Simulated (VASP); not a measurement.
# Li5B in VASP: relaxation of the atoms with PBEsol

Aim: the relaxation of the atoms of Li5B with PBEsol.

Everything below comes from runs of VASP 6.6.1. Logs are shortened: lines on timing, memory, paths and dates and some standing lists are left out, and cuts for length are marked.

### 1 The cell of the first run

The cell holds a slab with vacuum, 6 atoms: a = 3.057 Å, b = 3.057 Å, c = 28.997 Å, α = 90.00°, β = 90.00°, γ = 120.00°.

### 2 Relaxation of the atoms, PBEsol

INCAR

```
SYSTEM = Li5B
PREC = Accurate ; ENCUT = 520
EDIFF = 1E-6 ; ISMEAR = 0
SIGMA = 0.1 ; LREAL = .FALSE.
LASPH = .TRUE. ; NELM = 60
ALGO = Normal ; ISIF = 2
LWAVE = .FALSE. ; LCHARG = .FALSE.
LDIPOL = .TRUE. ; IDIPOL = 3
DIPOL = 0.5 0.5 0.503 ; GGA = PS
IBRION = 2 ; NSW = 90
EDIFFG = -0.03
```

KPOINTS

```
Automatic mesh
0
G
  12 12 1
  0 0 0
```

POSCAR

```
Li5B
1.0
    3.0569172090      0.0000000000      0.0000000000
   -1.5284586045      2.6473679603      0.0000000000
    0.0000000000      0.0000000000     28.9965768416
Li B
5 1
Selective dynamics
Direct
    0.6666666667      0.3333333333      0.2931380502  F F F
    0.0000000000      0.0000000000      0.3793479034  F F F
    0.6666666667      0.3333333333      0.4638793912  T T T
    0.3333333333      0.6666666667      0.5481848023  T T T
    0.6666666667      0.3333333333      0.6294006726  T T T
    0.6666666667      0.3333333333      0.7025127510  T T T
```

Potentials or basis: VASP PAW PBE potentials, release 64 (Li_sv, B).

Launch:

```console
$ cat potpaw_PBE.64/Li_sv/POTCAR potpaw_PBE.64/B/POTCAR > POTCAR
$ mpirun -np 1 vasp_std > vasp.out
```

OUTCAR:

```text
SYSTEM = Li5B
   PREC = Accurate
   ENCUT = 520
   EDIFF = 1E-6
   ISMEAR = 0
   LREAL = .FALSE.
   LASPH = .TRUE.
   NELM = 60
   ISIF = 2
   GGA = PS
   IBRION = 2
   NSW = 90
   EDIFFG = -0.03

 ion  position               nearest neighbor table
   1  0.667  0.333  0.293-
   2  0.000  0.000  0.379-
   3  0.667  0.333  0.464-
   4  0.333  0.667  0.548-
   5  0.667  0.333  0.629-   6 2.12
   6  0.667  0.333  0.703-   5 2.12

  LATTYP: Found a hexagonal cell.
 ALAT       =     3.0569172090
 C/A-ratio  =     9.4855617143

  Lattice vectors:

 A1 = (   3.0569172090,   0.0000000000,   0.0000000000)
 A2 = (  -1.5284586045,   2.6473679603,   0.0000000000)
 A3 = (   0.0000000000,   0.0000000000,  28.9965768416)

Analysis of symmetry for initial positions (statically):
=====================================================================
 Subroutine PRICEL returns:
 Original cell was already a primitive cell.

 Routine SETGRP: Setting up the symmetry group for a
 hexagonal supercell.

 Subroutine GETGRP returns: Found  6 space group operations
 (whereof  6 operations were pure point group operations)
 out of a pool of 24 trial point group operations.

The static configuration has the point symmetry C_3v.

Analysis of symmetry for dynamics (positions and initial velocities):
=====================================================================
 Subroutine PRICEL returns:
 Original cell was already a primitive cell.

 Routine SETGRP: Setting up the symmetry group for a
 hexagonal supercell.

 Subroutine GETGRP returns: Found  6 space group operations
 (whereof  6 operations were pure point group operations)
 out of a pool of 24 trial point group operations.

The dynamic configuration has the point symmetry C_3v.

Analysis of constrained symmetry for selective dynamics:
=====================================================================
 Subroutine PRICEL returns:
 Original cell was already a primitive cell.

 Routine SETGRP: Setting up the symmetry group for a
 hexagonal supercell.

 Subroutine GETGRP returns: Found  6 space group operations
 (whereof  6 operations were pure point group operations)
 out of a pool of 24 trial point group operations.

The constrained configuration has the point symmetry C_3v.

[... 122 lines left out ...]
  Fermi-wavevector in a.u.,A,eV,Ry     =   0.695586  1.314467  6.583039  0.483840
  Thomas-Fermi vector in A             =   1.778399
   LORBIT       =      0    0 simple, 1 ext, 2 COOP (PROOUT), +10 PAW based schemes
   GGA     = PS    functional components
   LHFCALC =     F    Hartree Fock is set to
   AEXX    =    0.0000 exact exchange contribution
   IVDW    =     0    specifies the selected vdW correction
   LEPSILON=     F    determine dielectric tensor
   LRPA    =     F    only Hartree local field effects (RPA)
 conjugate gradient relaxation of ions
 non-spin polarized calculation
 Gauss-broadening in eV      SIGMA  =   0.10
  energy-cutoff  :      520.00
  volume of cell :      234.66
 maximum number of plane-waves:      6352
 NGX is ok and might be reduce to    24
   NGX = 11   NGY = 11   NGZ =107

 dipolmoment           0.000000      0.000000     -0.052779 electrons x Angstroem

--------------------------------------- Ionic step        1  -------------------------------------------

 number of electron      17.9999972 magnetization

 Free energy of the ion-electron system (eV)
  ---------------------------------------------------
  ext. energy  EPLUGINS =         0.00000000
  ---------------------------------------------------
  free energy    TOTEN  =       -12.10307824 eV

  energy without entropy =      -12.08785496  energy(sigma->0) =      -12.09546660

------------------------ aborting loop because EDIFF is reached ----------------------------------------

  FORCE on cell =-STRESS in cart. coord.  units (eV):
  Direction    XX          YY          ZZ          XY          YZ          ZX
  --------------------------------------------------------------------------------------
  -------------------------------------------------------------------------------------
  Total       -2.6552204     -2.6552204      0.8885650     -0.0000000      0.0000000     -0.0000000
  in kB      -18.1286906    -18.1286906      6.0667354     -0.0000000      0.0000000     -0.0000000
  external PRESSURE =     -10.0635486 kB  Pullay stress =       0.0000000 kB
[... 307 lines left out ...]
--------------------------------------- Ionic step        9  -------------------------------------------

 number of electron      17.9999969 magnetization

 dipolmoment           0.000000      0.000000      0.092168 electrons x Angstroem

 Free energy of the ion-electron system (eV)
  ---------------------------------------------------
  ext. energy  EPLUGINS =         0.00000000
  ---------------------------------------------------
  free energy    TOTEN  =       -12.13290682 eV

  energy without entropy =      -12.11862507  energy(sigma->0) =      -12.12576594

 E-fermi :  -1.8071     XC(G=0):  -4.1681

 val. band max:       -1.8178767813   @ k =   0.2500   0.0833   0.0000
 cond. band min:      -1.8052937131   @ k =   0.5000  -0.0000   0.0000
 fundamental gap:      0.0125830682
 Fermi energy:        -1.8071475985

 k-point     1 :       0.0000    0.0000    0.0000
  band No.  band energies     occupation
      1     -48.1681      2.00000
      2     -47.7434      2.00000
      3     -47.6660      2.00000
      4     -47.5599      2.00000
      5     -47.5267      2.00000
      6      -8.8656      2.00000
      7      -5.2477      2.00000
      8      -4.8000      2.00000
      9      -4.0514      2.00000
     10      -3.2092      2.00000
     11      -2.5494      2.00000
     12      -1.8199      1.14297
     13       1.1545      0.00000
[... 276 lines left out ...]
      2     -47.7286      2.00000
      3     -47.6510      2.00000
      4     -47.5460      2.00000
      5     -47.5124      2.00000
      6      -5.0579      2.00000
      7      -1.9223      1.89658
      8      -1.9219      1.89530
      9      -0.2948      0.00000
     10      -0.1492      0.00000
     11      -0.0407      0.00000
     12       0.3268      0.00000
     13       0.3707      0.00000

------------------------ aborting loop because EDIFF is reached ----------------------------------------

 vacuum level on the upper side and lower side of the slab       (xc-potential included)         1.000        -1.022

  FORCE on cell =-STRESS in cart. coord.  units (eV):
  Direction    XX          YY          ZZ          XY          YZ          ZX
  --------------------------------------------------------------------------------------
  -------------------------------------------------------------------------------------
  Total       -2.6426942     -2.6426942      0.0679083      0.0000000      0.0000000     -0.0000000
  in kB      -18.0431676    -18.0431676      0.4636483      0.0000000      0.0000000     -0.0000000
  external PRESSURE =     -11.8742289 kB  Pullay stress =       0.0000000 kB
[... 21 lines left out ...]
  FREE ENERGIE OF THE ION-ELECTRON SYSTEM (eV)
  ---------------------------------------------------
  free  energy   TOTEN  =       -12.1329068161 eV

  energy  without entropy=      -12.1186250665  energy(sigma->0) =      -12.12576594

 reached required accuracy - stopping structural energy minimisation

 vacuum level on the upper side and lower side of the slab         3.533         1.472
```

CONTCAR:

```text
Li5B
   1.00000000000000
     3.0569172089999999    0.0000000000000000    0.0000000000000000
    -1.5284586044999999    2.6473679603000000    0.0000000000000000
     0.0000000000000000    0.0000000000000000   28.9965768415999996
  Li              B
     5     1
Selective dynamics
Direct
     0.6666666667000030    0.3333333332999970    0.2931380501999996   F   F   F
     0.0000000000000000    0.0000000000000000    0.3793479034000029   F   F   F
     0.6666666667000030    0.3333333332999970    0.4606544658704887   T   T   T
     0.3333333332999970    0.6666666667000030    0.5444380404116781   T   T   T
     0.6666666667000030    0.3333333332999970    0.6312496295347652   T   T   T
     0.6666666667000030    0.3333333332999970    0.7078360279807593   T   T   T

  0.00000000E+00  0.00000000E+00  0.00000000E+00
  0.00000000E+00  0.00000000E+00  0.00000000E+00
  0.00000000E+00  0.00000000E+00  0.00000000E+00
  0.00000000E+00  0.00000000E+00  0.00000000E+00
  0.00000000E+00  0.00000000E+00  0.00000000E+00
  0.00000000E+00  0.00000000E+00  0.00000000E+00
```

Wall time 7.8 min (1 thread of AMD EPYC 7R43 (Zen 3), shared host); peak memory 0.34 GiB.

What came out:

* Free energy: -12.1329 eV
* Energy gained by relaxing: 5.0 meV/atom
* Ionic steps: 9
* Band gap on the k mesh: zero (bands 9 and 10 overlap by 2.91 eV)

The path:
```
step  energy change (eV)  largest force on free atoms (eV/Å)  pressure (GPa)
   1              0.0000                              0.3476           -1.01
   2             -0.0071                              0.2541           -1.05
   3             -0.0157                              0.1476           -1.14
   4             -0.0186                              0.1276           -1.14
   5             -0.0246                              0.0732           -1.16
   6             -0.0258                              0.1088           -1.18
   7             -0.0270                              0.0763           -1.17
   8             -0.0285                              0.0470           -1.18
   9             -0.0298                              0.0204           -1.19
```

Final structure:
```xyz
6
Lattice="3.0569 0.0000 0.0000 -1.5285 2.6474 0.0000 0.0000 0.0000 28.9966" Properties=species:S:1:pos:R:3 pbc="T T T"
Li    1.5285    0.8825    8.5000
Li    0.0000    0.0000   10.9998
Li    1.5285    0.8825   13.3574
Li    0.0000    1.7649   15.7868
Li    1.5285    0.8825   18.3041
B     1.5285    0.8825   20.5248
```

Caveat: the cutoff is under 1.25 times the usual one of these potentials, so pressure, stress and relaxed cells hold a basis-set (Pulay) error; the PAW data sets were made with another functional, which shifts forces and pressure a little.
